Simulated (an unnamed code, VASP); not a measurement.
# BiO: VASP beside the unnamed code

Contents of POSCAR:

```
BiO
1.0
    1.9998985427      1.1546419620      3.1223286876
   -1.9998985427      1.1546419620      3.1223286876
    0.0000000000     -2.3092839240      3.1223286876
Bi O
1 1
Direct
    0.0072720000      0.0072720000      0.0072720000
    0.2677280000      0.2677280000      0.2677280000
```

File INCAR.step1:

```
SYSTEM = BiO
PREC = Accurate
ENCUT = 520
ISMEAR = 0
SIGMA = 0.1
LREAL = .False.
LASPH = .True.
NELM = 60
NBANDS = 18
GGA = PE
ALGO = Normal
EDIFF = 1E-4
LWAVE = .True.
LCHARG = .False.
```

INCAR.step2

```
SYSTEM = BiO
PREC = Accurate
ENCUT = 520
EDIFF = 1E-6
ISMEAR = 0
SIGMA = 0.1
LREAL = .False.
LASPH = .True.
NELM = 60
ALGO = Normal
ISIF = 2
LWAVE = .False.
LCHARG = .False.
METAGGA = R2SCAN
LMIXTAU = .True.
NBANDS = 18
ISTART = 1
```

KPOINTS

```
Automatic mesh
0
Gamma
  6 6 6
  0 0 0
```

Input for the unnamed code:

```yaml
crystal:
  lattice:
    - [1.9998985427, 1.154641962, 3.1223286876]
    - [-1.9998985427, 1.154641962, 3.1223286876]
    - [0.0, -2.309283924, 3.1223286876]
  atoms:
    - { symbol: Bi, position: [0.007272, 0.007272, 0.007272] }
    - { symbol: O, position: [0.267728, 0.267728, 0.267728] }
basis:
  ecutwfc: 500
kpoints:
  mp_grid: { grid: [6, 6, 6] }
hamiltonian:
  xc: r2scan
scf:
  occupations: { method: gaussian, width: 0.1 }
output:
  forces: true
  stress: true
  eigenvalues: true
```

Alike in both runs: task single point; functional r2SCAN; k mesh 6 × 6 × 6; occupations gaussian, width 0.1 eV; no spin polarisation.

|  | VASP | unnamed code |
| --- | --- | --- |
| version | VASP 6.6.1 | unnamed code |
| potentials or method | VASP PAW PBE potentials, release 64 (Bi_d, O) | scalar-relativistic, plane waves, PAW |
| plane-wave cutoff (eV) | 520 | 500 |
| valence electrons in the cell | 21 | 21 |

```tsv
	VASP	unnamed code	unnamed code less VASP
gap on the k mesh at the Fermi level (eV)	none	none	-
pressure (GPa)	-1.6	-1.9	-0.23
largest component of the traceless stress (GPa)	0.07	0.03	-0.036
rms of the force components (eV/Å)	0.013	0.012	-0.0017
```

Atom by atom the forces differ by 0.002 eV/Å (rms over components). A gap of «none» marks a metal or a gap that the smearing closes.

Caveats: the PAW data sets were made with another functional, which shifts forces and pressure a little (VASP); spin-orbit coupling is left out, which moves the levels of the heavy elements; an odd number of electrons without spin polarisation forces a metal; a magnetic or distorted state may lie lower.

How long it took:

|  | VASP | unnamed code |
| --- | --- | --- |
| wall time | not given | 10 s |
| run on | 1 core | 1 thread |
| processor | Intel Xeon Platinum 8259CL (Skylake/Cascade Lake) | not recorded |
| launch command | `mpirun -np 1 vasp_std > vasp.out` | `dft run input.yaml --threads 1 --pin off --max-ram 1331MiB --backend cpu --events-out ev --progress --plain --runs-dir out` |

Each run was timed once on a shared host, so it is rough. A time includes anything else that the run computed. The unnamed code was a development build. These times show the scale of the cost.
